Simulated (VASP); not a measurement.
# CuI (Marshite) (F-43m) in VASP: notebook, part 2 of 2

VASP 6.6.1.

**3. Relaxation of cell and atoms, r2SCAN0**

The input, POSCAR:

```
CuI
1.0
    0.0000000000      3.0315000000      3.0315000000
    3.0315000000      0.0000000000      3.0315000000
    3.0315000000      3.0315000000      0.0000000000
I Cu
1 1
Direct
    0.0000000000      0.0000000000      0.0000000000
    0.7500000000      0.7500000000      0.7500000000
```

The input, INCAR.step1:

```
  ALGO = Normal
  EDIFF = 1E-5
  ENCUT = 600
  GGA = PE
  ISMEAR = 0
  LASPH = T
  LCHARG = F
  LREAL = F
  LWAVE = T
  NELM = 60
  PREC = Accurate
  SIGMA = 0.05
```

The input, INCAR.step2:

```
  AEXX = 0.25
  ALGO = Normal
  EDIFF = 1E-7
  EDIFFG = -0.01
  ENCUT = 600
  IBRION = 2
  ISIF = 3
  ISMEAR = 0
  ISTART = 1
  LASPH = T
  LCHARG = F
  LHFCALC = T
  LMIXTAU = T
  LREAL = F
  LWAVE = F
  METAGGA = R2SCAN
  NELM = 60
  NSW = 40
  PREC = Accurate
  PRECFOCK = Fast
  SIGMA = 0.05
```

The input, KPOINTS:

```
k-points
0
Gamma
  4 4 4
```

Potentials or basis: VASP PAW PBE potentials, release 64 (I, Cu).

Command:

```bash
$ cat potpaw_PBE.64/I/POTCAR potpaw_PBE.64/Cu/POTCAR > POTCAR
$ cp INCAR.step1 INCAR
$ mpirun -np 1 vasp_std > vasp.out
$ cp INCAR.step2 INCAR
$ mpirun -np 1 vasp_std > vasp.out
```

OUTCAR:

```text
AEXX = 0.25
   EDIFF = 1E-7
   EDIFFG = -0.01
   ENCUT = 600
   IBRION = 2
   ISIF = 3
   ISMEAR = 0
   ISTART = 1
   LASPH = T
   LHFCALC = T
   LREAL = F
   METAGGA = R2SCAN
   NELM = 60
   NSW = 40
   PREC = Accurate
   PRECFOCK = Fast

 ion  position               nearest neighbor table
   1  0.000  0.000  0.000-   2 2.63   2 2.63   2 2.63   2 2.63
   2  0.750  0.750  0.750-   1 2.63   1 2.63   1 2.63   1 2.63

  LATTYP: Found a face centered cubic cell.
 ALAT       =     6.0630000000

  Lattice vectors:

 A1 = (   0.0000000000,   3.0315000000,   3.0315000000)
 A2 = (   3.0315000000,   0.0000000000,   3.0315000000)
 A3 = (   3.0315000000,   3.0315000000,   0.0000000000)

Analysis of symmetry for initial positions (statically):
=====================================================================
 Subroutine PRICEL returns:
 Original cell was already a primitive cell.

 Routine SETGRP: Setting up the symmetry group for a
 face centered cubic supercell.

 Subroutine GETGRP returns: Found 24 space group operations
 (whereof 24 operations were pure point group operations)
 out of a pool of 48 trial point group operations.

The static configuration has the point symmetry T_d .

Analysis of symmetry for dynamics (positions and initial velocities):
=====================================================================
 Subroutine PRICEL returns:
 Original cell was already a primitive cell.

 Routine SETGRP: Setting up the symmetry group for a
 face centered cubic supercell.

 Subroutine GETGRP returns: Found 24 space group operations
 (whereof 24 operations were pure point group operations)
 out of a pool of 48 trial point group operations.

The dynamic configuration has the point symmetry T_d .

 Subroutine INISYM returns: Found 24 space group operations
[... 166 lines left out ...]

  FREE ENERGIE OF THE ION-ELECTRON SYSTEM (eV)
  ---------------------------------------------------
  free  energy   TOTEN  =       -29.9897045557 eV

  energy  without entropy=      -29.9897045557  energy(sigma->0) =      -29.98970456

--------------------------------------- Ionic step        2  -------------------------------------------

 number of electron      18.0000006 magnetization

 Free energy of the ion-electron system (eV)
  ---------------------------------------------------
  ext. energy  EPLUGINS =         0.00000000
  ---------------------------------------------------
  free energy    TOTEN  =       -29.98971606 eV

  energy without entropy =      -29.98971606  energy(sigma->0) =      -29.98971606

 E-fermi :   3.2636     XC(G=0):  -7.3777

 val. band max:        2.9694911590   @ k =   0.0000   0.0000   0.0000
 cond. band min:       6.5933642871   @ k =   0.0000   0.0000   0.0000
 fundamental gap:      3.6238731281
 Fermi energy:         3.2635522559

 k-point     1 :       0.0000    0.0000    0.0000
  band No.  band energies     occupation
      1     -12.1206      2.00000
      2      -1.1205      2.00000
      3      -1.1205      2.00000
      4      -1.1205      2.00000
      5       0.4503      2.00000
      6       0.4503      2.00000
      7       2.9695      2.00000
      8       2.9695      2.00000
      9       2.9695      2.00000
     10       6.5934      0.00000
     11      10.3116      0.00000
     12      10.3117      0.00000
     13      10.3117      0.00000
[... 98 lines left out ...]
  band No.  band energies     occupation
      1     -11.2674      2.00000
      2      -2.1163      2.00000
      3      -1.7674      2.00000
      4      -0.9428      2.00000
      5       0.3729      2.00000
      6       0.5344      2.00000
      7       0.5666      2.00000
      8       0.6918      2.00000
      9       1.2516      2.00000
     10       9.7434      0.00000
     11      10.1787      0.00000
     12      11.5749      0.00000
     13      11.6525      0.00000

------------------------ aborting loop because EDIFF is reached ----------------------------------------

  FORCE on cell =-STRESS in cart. coord.  units (eV):
  Direction    XX          YY          ZZ          XY          YZ          ZX
  --------------------------------------------------------------------------------------
  -------------------------------------------------------------------------------------
  Total        0.0055449      0.0055449      0.0055449      0.0000000      0.0000000     -0.0000000
  in kB        0.1597377      0.1597377      0.1597377      0.0000000      0.0000000     -0.0000000
  external PRESSURE =       0.1597377 kB  Pullay stress =       0.0000000 kB

 VOLUME and BASIS-vectors are now :
 -----------------------------------------------------------------------------
  energy-cutoff  :      600.00
  volume of cell :       55.62
      direct lattice vectors                 reciprocal lattice vectors
     0.000000000  3.029631903  3.029631903    -0.165036551  0.165036551  0.165036551
     3.029631903  0.000000000  3.029631903     0.165036551 -0.165036551  0.165036551
     3.029631903  3.029631903  0.000000000     0.165036551  0.165036551 -0.165036551

 POSITION                                       TOTAL-FORCE (eV/Angst)
 -----------------------------------------------------------------------------------
      3.02963      0.00000      3.02963        -0.000000     -0.000000     -0.000000
      4.54445      4.54445      4.54445         0.000000      0.000000      0.000000
 -----------------------------------------------------------------------------------
    total drift:                                0.000043      0.000015      0.000027

  FREE ENERGIE OF THE ION-ELECTRON SYSTEM (eV)
  ---------------------------------------------------
  free  energy   TOTEN  =       -29.9897160626 eV

  energy  without entropy=      -29.9897160626  energy(sigma->0) =      -29.98971606

 reached required accuracy - stopping structural energy minimisation
```

It took 5.1 min on 1 thread of Intel Xeon 6975P-C (Granite Rapids), shared host; peak memory 0.23 GiB.

What came out:

- Free energy: -29.9897 eV
- Relaxed volume: 27.81 Å³/atom
- Relaxed cell: a = 4.285 Å, b = 4.285 Å, c = 4.285 Å, α = 60.00°, β = 60.00°, γ = 60.00°
- Space group after relaxing (to 0.05 Å): F-43m (No. 216)
- Energy gained by relaxing: 0.0 meV/atom
- Ionic steps: 2
- Pressure after relaxing: 0.0 GPa
- Band gap on the k mesh: 3.62 eV, direct

Final structure:
```
I Cu
1.0
     0.00000    3.02963    3.02963
     3.02963    0.00000    3.02963
     3.02963    3.02963    0.00000
I Cu
1 1
Direct
  0.00000 0.00000 0.00000
  0.75000 0.75000 0.75000
```

Caveat: the k mesh is coarse (spacing up to 0.45 Å⁻¹), so the values aren't converged, least of all with exact exchange; the PAW data sets were made with another functional, which shifts forces and pressure a little; spin-orbit coupling is left out, which moves the levels of the heavy elements.
